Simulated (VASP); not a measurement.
# YCo3B2: cell size against the level of theory

How close do the usual functionals, with and without dispersion, come to the cell of YCo3B2? The levels: PBEsol, LDA, PBE, r2SCAN and PBEsol + D3(BJ). The start is a cell from a database of measured crystal structures.

Main program and level: VASP 6.6.1; PBEsol, spin-polarised from a ferromagnetic start; plane waves and PAW (Y_sv, Co, B), in the first sound run; inputs show where later runs differ.

### 1. The starting structure

Before any relaxation, the start is as follows. The structure is hexagonal, space group P6/mmm (No. 191). Conventional cell: a = 5.051 Å, b = 5.051 Å, c = 3.035 Å, α = 90.00°, β = 90.00°, γ = 120.00°. Nearest to Y lie 6 B at 2.92 Å and 12 Co at 2.95 Å and 2 Y at 3.04 Å. Nearest to Co lie 4 B at 2.10 Å and 4 Co at 2.53 Å and 4 Y at 2.95 Å. B has 6 Co at 2.10 Å and 3 B at 2.92 Å and 3 Y at 2.92 Å nearest. Farther neighbours are not listed.

### 2. Relaxation with PBEsol

The start need not lie at this functional's minimum. ISIF = 3 frees volume, shape and positions, and EDIFFG sets the threshold on forces and stress at which the search stops. PBEsol restores the gradient expansion of exchange and is tuned for the cells of solids.

Contents of INCAR:

```
SYSTEM = YCo3B2
PREC = Accurate
ENCUT = 520
EDIFF = 1E-06
NELM = 100
ISMEAR = -1
SIGMA = 0.05
LREAL = .FALSE.
ALGO = Normal
GGA = PS
NBANDS = 35
ISPIN = 2
MAGMOM = 0 2 2 2 0 0
LASPH = .TRUE.
LMAXMIX = 4
LORBIT = 11
LWAVE = .FALSE.
LCHARG = .FALSE.
KPAR = 2
IBRION = 2
NSW = 60
ISIF = 3
EDIFFG = -0.01
```

Contents of POSCAR:

```
YCo3B2
1.0
    5.0510000000      0.0000000000      0.0000000000
   -2.5255000000      4.3742943145      0.0000000000
    0.0000000000      0.0000000000      3.0350000000
Y Co B
1 3 2
Direct
    0.0000000000      0.0000000000      0.0000000000
    0.5000000000      0.0000000000      0.5000000000
    0.5000000000      0.5000000000      0.5000000000
    0.0000000000      0.5000000000      0.5000000000
    0.3333333333      0.6666666667      0.0000000000
    0.6666666667      0.3333333333      0.0000000000
```

Contents of KPOINTS:

```
Automatic mesh
0
Gamma
5 5 7
0 0 0
```

PAW data sets: Y_sv, Co and B (PBE family, release 64).

Started as:

```sh
mpirun -np 2 vasp_std
```

Output:

```text
[banner, memory and clock lines left out]
running    2 mpi-ranks, on    1 nodes
 distrk:  each k-point on    1 cores,    2 groups
 distr:  one band on    1 cores,    1 groups

 POSCAR found type information on POSCAR Y CoB
 POSCAR found :  3 types and       6 ions
|                                                                             |
|               ----> ADVICE to this user running VASP <----                  |
|                                                                             |
|     You enforced a specific xc type in the INCAR file but a different       |
|     [... a line on the potential file left out ...]
|     I HOPE YOU KNOW WHAT YOU ARE DOING!                                     |
|                                                                             |

 LDA part: xc-table for (Slater+PW92), standard interpolation
 POSCAR, INCAR and KPOINTS ok, starting setup
 FFT: planning ... GRIDC
 FFT: planning ... GRID_SOFT
 FFT: planning ... GRID
 WAVECAR not read
 entering main loop
       N       E                     dE             d eps       ncg     rms          rms(c)
DAV:   1     0.316383240371E+03    0.31638E+03   -0.19539E+04  2800   0.150E+03
DAV:   2    -0.276222394322E+02   -0.34401E+03   -0.32346E+03  2815   0.352E+02
DAV:   3    -0.545481826307E+02   -0.26926E+02   -0.25085E+02  3212   0.108E+02
DAV:   4    -0.558984990218E+02   -0.13503E+01   -0.13348E+01  4206   0.203E+01
DAV:   5    -0.559195431790E+02   -0.21044E-01   -0.21019E-01  3469   0.245E+00    0.572E+01
DAV:   6    -0.732332265665E+02   -0.17314E+02   -0.12209E+02  3337   0.150E+02    0.460E+01
DAV:   7    -0.476073371603E+02    0.25626E+02   -0.10239E+02  3273   0.110E+02    0.202E+01
DAV:   8    -0.475407560776E+02    0.66581E-01   -0.56137E+00  3283   0.127E+01    0.177E+01
DAV:   9    -0.474437938318E+02    0.96962E-01   -0.25348E-01  4275   0.355E+00    0.131E+01
DAV:  10    -0.473210051083E+02    0.12279E+00   -0.31262E-01  3410   0.675E+00    0.303E+00
DAV:  11    -0.473160194700E+02    0.49856E-02   -0.33682E-02  3560   0.111E+00    0.184E+00
DAV:  12    -0.473142222154E+02    0.17973E-02   -0.25440E-03  3919   0.318E-01    0.113E+00
DAV:  13    -0.473135677813E+02    0.65443E-03   -0.16823E-03  3834   0.237E-01    0.316E-01
DAV:  14    -0.473135396922E+02    0.28089E-04   -0.34056E-04  3389   0.110E-01    0.187E-01
DAV:  15    -0.473135230395E+02    0.16653E-04   -0.54468E-05  4275   0.560E-02    0.561E-02
DAV:  16    -0.473135233663E+02   -0.32684E-06   -0.82209E-06  3259   0.182E-02
   1 F= -.47313523E+02 E0= -.47295867E+02  d E =-.473135E+02  mag=    -0.1540
 curvature:   0.00 expect dE= 0.000E+00 dE for cont linesearch  0.000E+00
 trial: gam= 0.00000 g(F)=  0.425E-47 g(S)=  0.609E+00 ort = 0.000E+00 (trialstep = 0.100E+01)
 search vector abs. value=  0.609E+00
 bond charge predicted
       N       E                     dE             d eps       ncg     rms          rms(c)
DAV:   1    -0.558865850783E+02   -0.85731E+01   -0.94206E+01  3484   0.103E+02    0.372E+01
DAV:   2    -0.666789344294E+02   -0.10792E+02   -0.97423E+01  3488   0.138E+02    0.453E+01
DAV:   3    -0.475099208010E+02    0.19169E+02   -0.56366E+01  3271   0.915E+01    0.826E+00
DAV:   4    -0.473449818225E+02    0.16494E+00   -0.35463E+00  3102   0.999E+00    0.582E+00
DAV:   5    -0.473054678612E+02    0.39514E-01   -0.37500E-01  4490   0.281E+00    0.589E+00
DAV:   6    -0.472877194493E+02    0.17748E-01   -0.80744E-02  4757   0.212E+00    0.238E+00
DAV:   7    -0.472893230631E+02   -0.16036E-02   -0.30943E-02  4968   0.141E+00    0.110E+00
DAV:   8    -0.472904070160E+02   -0.10840E-02   -0.66345E-03  4808   0.415E-01    0.814E-01
DAV:   9    -0.472903680421E+02    0.38974E-04   -0.80380E-04  3429   0.140E-01    0.555E-01
DAV:  10    -0.472902539085E+02    0.11413E-03   -0.41633E-04  4170   0.909E-02    0.188E-01
DAV:  11    -0.472902543502E+02   -0.44169E-06   -0.49610E-05  3684   0.397E-02    0.664E-02
DAV:  12    -0.472902492881E+02    0.50621E-05   -0.15887E-05  4058   0.292E-02    0.384E-02
DAV:  13    -0.472902488578E+02    0.43035E-06   -0.29064E-06  3122   0.128E-02
   2 F= -.47290249E+02 E0= -.47274034E+02  d E =0.232745E-01  mag=    -0.0117
[... from here on, the cycles between the ionic steps are left out ...]
   3 F= -.47471321E+02 E0= -.47453856E+02  d E =-.157798E+00  mag=    -0.0036
   4 F= -.47471332E+02 E0= -.47453892E+02  d E =-.157808E+00  mag=    -0.0033
   5 F= -.47471065E+02 E0= -.47453659E+02  d E =-.157541E+00  mag=    -0.0029
   6 F= -.47471547E+02 E0= -.47454155E+02  d E =-.482431E-03  mag=    -0.0023
   7 F= -.47471642E+02 E0= -.47454249E+02  d E =-.577555E-03  mag=    -0.0020
   8 F= -.47471600E+02 E0= -.47454201E+02  d E =-.535203E-03  mag=    -0.0018
   9 F= -.47471610E+02 E0= -.47454208E+02  d E =-.545660E-03  mag=    -0.0017
  10 F= -.47471635E+02 E0= -.47454231E+02  d E =-.570261E-03  mag=    -0.0016
  11 F= -.47471641E+02 E0= -.47454240E+02  d E =-.575907E-03  mag=    -0.0015
  12 F= -.47471642E+02 E0= -.47454242E+02  d E =-.577108E-03  mag=    -0.0014
  13 F= -.47471874E+02 E0= -.47454578E+02  d E =-.232626E-03  mag=    -0.0011
 trial-energy change:   -0.000233  1 .order   -0.000235   -0.000315   -0.000156
 step:   1.6818(harm=  1.6818)  dis= 0.00000  next Energy=   -47.471954 (dE=-0.312E-03)
 bond charge predicted
       N       E                     dE             d eps       ncg     rms          rms(c)
DAV:   1    -0.474724299456E+02   -0.55470E-03   -0.19829E-02  2898   0.862E-01    0.199E-01
DAV:   2    -0.474722634574E+02    0.16649E-03   -0.14593E-03  3482   0.470E-01    0.183E-01
DAV:   3    -0.474720577807E+02    0.20568E-03   -0.92115E-04  3471   0.403E-01    0.117E-01
DAV:   4    -0.474719397348E+02    0.11805E-03   -0.26223E-04  3910   0.173E-01    0.287E-02
DAV:   5    -0.474719404590E+02   -0.72424E-06   -0.14259E-05  3378   0.331E-02    0.235E-02
DAV:   6    -0.474719397162E+02    0.74278E-06   -0.22377E-06  2804   0.151E-02
  14 F= -.47471940E+02 E0= -.47454763E+02  d E =-.297900E-03  mag=    -0.0009
 curvature:  -0.94 expect dE=-0.925E-05 dE for cont linesearch -0.405E-06
 trial: gam= 0.10323 g(F)=  0.345E-48 g(S)=  0.981E-05 ort =-0.134E-04 (trialstep = 0.101E+01)
 search vector abs. value=  0.115E-04
 reached required accuracy - stopping structural energy minimisation
```

Wall time 4.6 min (2 MPI ranks of Intel Xeon 6975P-C (Granite Rapids), shared host); peak memory 0.56 GiB.

The logs omit lines about the potential files and the build; timing stands in the text.

Parts of OUTCAR (step 2):

```text
ion  position               nearest neighbor table
   1  0.000  0.000  0.000-   5 2.92   6 2.92   5 2.92   6 2.92   6 2.92   5 2.92   3 2.95   4 2.95
                             4 2.95   3 2.95   4 2.95   4 2.95   3 2.95   3 2.95   2 2.95   2 2.95
   2  0.500  0.000  0.500-   5 2.10   6 2.10   5 2.10   6 2.10   3 2.53   4 2.53   3 2.53   4 2.53
                             1 2.95   1 2.95   1 2.95   1 2.95
   3  0.500  0.500  0.500-   5 2.10   6 2.10   5 2.10   6 2.10   2 2.53   2 2.53   4 2.53   4 2.53
                             1 2.95   1 2.95   1 2.95   1 2.95
   4  0.000  0.500  0.500-   5 2.10   6 2.10   5 2.10   6 2.10   2 2.53   2 2.53   3 2.53   3 2.53
                             1 2.95   1 2.95   1 2.95   1 2.95
   5  0.333  0.667  0.000-   2 2.10   2 2.10   4 2.10   4 2.10   3 2.10   3 2.10   1 2.92   1 2.92
                             1 2.92
   6  0.667  0.333  0.000-   2 2.10   2 2.10   4 2.10   4 2.10   3 2.10   3 2.10   1 2.92   1 2.92
                             1 2.92

  LATTYP: Found a hexagonal cell.
 ALAT       =     5.0510000000
 C/A-ratio  =     0.6008711146

 Subroutine GETGRP returns: Found 24 space group operations
 (whereof 24 operations were pure point group operations)

The static configuration has the point symmetry D_6h.

 Found     20 irreducible k-points:

   k-points           NKPTS =     20   k-points in BZ     NKDIM =     20   number of bands    NBANDS=     35

   dimension x,y,z NGX =    40 NGY =   40 NGZ =   24
   dimension x,y,z NGXF=    80 NGYF=   80 NGZF=   48

   ENCUT  =  520.0 eV  38.22 Ry    6.18 a.u.   9.39  9.39  5.64*2*pi/ulx,y,z

   NELECT =      44.0000    total number of electrons

 k-points in reciprocal lattice and weights: Automatic mesh
   0.00000000  0.00000000  0.00000000       0.006
   0.20000000 -0.00000000  0.00000000       0.034
   0.40000000  0.00000000  0.00000000       0.034
   0.20000000  0.20000000  0.00000000       0.034
   0.40000000  0.20000000  0.00000000       0.034
   0.00000000  0.00000000  0.14285714       0.011
   0.20000000 -0.00000000  0.14285714       0.069
   0.40000000  0.00000000  0.14285714       0.069
   0.20000000  0.20000000  0.14285714       0.069
[...]
0.20000000  0.20000000  0.42857143       0.069
   0.40000000  0.20000000  0.42857143       0.069

 average (electrostatic) potential at core
       1 -30.6851       2 -79.6449       3 -79.6449       4 -79.6449       5 -23.9554
       6 -23.9554

 E-fermi :   8.4324

 spin component 1
 k-point     1 :       0.0000    0.0000    0.0000
  band No.  band energies     occupation
    ...
     18       7.7949      1.00000
     19       7.7949      1.00000
     20       8.0153      0.99976
     21       8.0153      0.99976
     22       8.0672      0.99933
     23       8.9715      0.00002
     24       9.8120      0.00000
     25       9.8140      0.00000
     26      10.1077      0.00000
     27      10.1077      0.00000
    ...

 k-point     2 :       0.2000   -0.0000    0.0000
  band No.  band energies     occupation
    ...
     18       7.4703      1.00000
     19       7.5325      1.00000
     20       7.7153      1.00000
     21       7.7352      1.00000
     22       8.0013      0.99982
     23       9.4257      0.00000
     24       9.5930      0.00000
     25      10.0902      0.00000
     26      10.3124      0.00000
     27      10.5805      0.00000
    ...

 k-point     3 :       0.4000    0.0000    0.0000
  band No.  band energies     occupation
    ...
     18       7.1573      1.00000
     19       7.1934      1.00000
     20       7.4591      1.00000
     21       7.8191      1.00000
     22       7.9476      0.99994
     23       9.2920      0.00000
     24       9.7789      0.00000
     25      10.0283      0.00000
     26      11.2060      0.00000
     27      11.5806      0.00000
    ...

 k-point     4 :       0.2000    0.2000    0.0000
  band No.  band energies     occupation
    ...
     18       7.1832      1.00000
     19       7.2350      1.00000
     20       7.6686      1.00000
     21       7.8320      0.99999
     22       7.8378      0.99999
     23       9.3634      0.00000
     24       9.7162      0.00000
     25      10.0169      0.00000
     26      10.9533      0.00000
     27      11.4432      0.00000
    ...

 k-point     5 :       0.4000    0.2000    0.0000
  band No.  band energies     occupation
    ...
     18       7.1866      1.00000
     19       7.3552      1.00000
     20       7.3641      1.00000
     21       7.7542      1.00000
     22       7.9504      0.99993
     23       9.2616      0.00000
     24       9.8575      0.00000
     25       9.9678      0.00000
     26      12.0572      0.00000
     27      12.1280      0.00000
    ...

 k-point     6 :       0.0000    0.0000    0.1429
  band No.  band energies     occupation
    ...
     16       7.6174      1.00000
     17       7.6174      1.00000
     18       7.7096      1.00000
     19       7.7096      1.00000
     20       7.9865      0.99987
     21       8.4877      0.24872
     22       8.4877      0.24872
     23       8.9736      0.00002
     24       9.0671      0.00000
     25       9.9286      0.00000
    ...

  Total        0.0206135      0.0206135      0.0192441      0.0000000     -0.0000000      0.0000000
  in kB        0.5236220      0.5236220      0.4888367      0.0000000     -0.0000000      0.0000000
  external PRESSURE =       0.5120269 kB  Pullay stress =       0.0000000 kB

  energy-cutoff  :      520.00
  volume of cell :       63.07
      direct lattice vectors                 reciprocal lattice vectors
     4.936712639  0.000000000  0.000000000     0.202563948  0.116950350  0.000000000
    -2.468356319  4.275318556 -0.000000000     0.000000000  0.233900699 -0.000000000
    -0.000000000  0.000000000  2.988389109    -0.000000000  0.000000000  0.334628445

 POSITION                                       TOTAL-FORCE (eV/Angst)
 -----------------------------------------------------------------------------------
     -0.00000      0.00000      0.00000        -0.000000      0.000000      0.000000
      2.46836      0.00000      1.49419        -0.000000     -0.000000      0.000000
      1.23418      2.13766      1.49419        -0.000000     -0.000000      0.000000
     -1.23418      2.13766      1.49419        -0.000000      0.000000      0.000000
     -0.00000      2.85021     -0.00000         0.000000      0.000000      0.000000
      2.46836      1.42511      0.00000        -0.000000      0.000000     -0.000000
 -----------------------------------------------------------------------------------
    total drift:                               -0.000000      0.000000     -0.000000

  FREE ENERGIE OF THE ION-ELECTRON SYSTEM (eV)
  ---------------------------------------------------
  free  energy   TOTEN  =       -47.4719397162 eV

  energy  without entropy=      -47.4375860315  energy(sigma->0) =      -47.45476287

 reached required accuracy - stopping structural energy minimisation

 total charge
# of ion       s       p       d       f       tot
--------------------------------------------------
    1        2.249   6.526   1.236   0.082  10.093
    2        0.514   0.653   7.466   0.000   8.633
    3        0.514   0.653   7.466   0.000   8.633
    4        0.514   0.653   7.466   0.000   8.633
    5        0.714   1.098   0.000   0.000   1.812
    6        0.714   1.098   0.000   0.000   1.812
--------------------------------------------------
tot          5.218  10.681  23.635   0.082  39.615

 magnetization (x)
# of ion       s       p       d       f       tot
--------------------------------------------------
    1        0.000   0.000   0.000   0.000   0.000
    2       -0.000  -0.000  -0.000   0.000  -0.000
    3       -0.000  -0.000  -0.000   0.000  -0.000
    4       -0.000  -0.000  -0.000   0.000  -0.000
    5        0.000  -0.000   0.000   0.000   0.000
    6        0.000  -0.000   0.000   0.000   0.000
--------------------------------------------------
tot         -0.000  -0.000  -0.001   0.000  -0.001

[... 6 further parts left out ...]
```

CONTCAR:

```
YCo3B2
   1.00000000000000
     4.9367126388586380    0.0000000000000000    0.0000000000000000
    -2.4683563194293190    4.2753185564211238   -0.0000000000000000
    -0.0000000000000000    0.0000000000000000    2.9883891085488390
  Y               Co              B
     1     3     2
Direct
     0.0000000000000000    0.0000000000000000    0.0000000000000000
     0.5000000000000000    0.0000000000000000    0.5000000000000000
     0.5000000000000000    0.5000000000000000    0.5000000000000000
     0.0000000000000000    0.5000000000000000    0.5000000000000000
     0.3333333332999970    0.6666666667000030    0.0000000000000000
     0.6666666667000030    0.3333333332999970    0.0000000000000000
```

The moments of the start collapse, so the state is non-magnetic; other starts or orders were not tried. The k-mesh is coarse for a metal. The PAW data sets were made with PBE, which is usual practice but a small mismatch for other functionals. The run keeps the 24 symmetry operations of its start, so it cannot find a distortion of lower symmetry.

The steps of the relaxation:

| step | energy less that of the first step (eV) | largest force (eV/Å) | pressure (GPa) | volume (Å³) |
| --- | --- | --- | --- | --- |
| 1 | 0.0000 | 0.0000 | -11.99 | 67.06 |
| 2 | 0.0233 | 0.0000 | 16.01 | 59.26 |
| 3 | -0.1578 | 0.0000 | -0.13 | 63.13 |
| 4 | -0.1578 | 0.0000 | -0.08 | 63.05 |
| 5 | -0.1575 | 0.0000 | 0.57 | 62.92 |
| 6 | -0.1580 | 0.0000 | -0.55 | 63.23 |
| 7 | -0.1581 | 0.0000 | -0.48 | 63.14 |
| 8 | -0.1581 | 0.0000 | -0.15 | 63.08 |
| 9 | -0.1581 | 0.0000 | 0.05 | 63.09 |
| 10 | -0.1581 | 0.0000 | 0.08 | 63.12 |
| 11 | -0.1581 | 0.0000 | -0.10 | 63.13 |
| 12 | -0.1581 | 0.0000 | -0.13 | 63.13 |
| 13 | -0.1584 | 0.0000 | -0.06 | 63.10 |
| 14 | -0.1584 | 0.0000 | 0.05 | 63.07 |

| conventional cell, symmetrised | before | after | change |
| --- | --- | --- | --- |
| a (Å) | 5.051 | 4.937 | -2.3 % |
| b (Å) | 5.051 | 4.937 | -2.3 % |
| c (Å) | 3.035 | 2.988 | -1.5 % |
| volume (Å³/atom) | 11.18 | 10.51 | -5.9 % |

Final coordinates:

```
Y Co B
1.0
     4.93671    0.00000    0.00000
    -2.46836    4.27532    0.00000
     0.00000    0.00000    2.98839
Y Co B
1 3 2
Direct
  0.00000 0.00000 0.00000
  0.50000 0.00000 0.50000
  0.50000 0.50000 0.50000
  0.00000 0.50000 0.50000
  0.33333 0.66667 0.00000
  0.66667 0.33333 0.00000
```

Numbers from this step:

```yaml
electrons: 44
bands: 35
irreducible_k_points: 20
symmetry_operations: 24
free_energy_toten: -47.47 eV
energy_at_zero_smearing: -47.45 eV
fermi_energy: 8.432 eV
pressure: 0.05120 GPa
moment_of_the_cell_from_the_last_line_of_the_log: 0 μB
metallic: yes
scf_cycles_over_all_ionic_steps: 104
```

The spin moment in the PAW sphere vanishes on all atoms.

It ends with forces that vanish by symmetry and a pressure of 0.05 GPa. The volume lies -5.9 % from that of the database's start, which holds the thermal and zero-point expansion of its experiment. The conventional cell has a = 4.937 and c = 2.988 Å. The moments are lost on the way, which shrinks a magnet's cell; a magnetic solution may have been missed.

[end of part 1 of 3]

[Lines on the potential files, build, host, timing and source positions are cut from VASP's logs without a mark.]

[Logs are printed without paths, hosts, clocks, repeated set-up lines and the standing remarks that a program may print on its own settings, such as how far it seeks lower states.]

[Hosts, paths, dates, database ids (printed as entryN), source tags and the programs' standing remarks are cut or masked in the printed files.]

[A measured line is paired with the nearest computed mode of its activity, which favours agreement.]

[In band tables of VASP the shares of atoms and orbitals are scaled to a sum of 1 inside the atoms' spheres.]
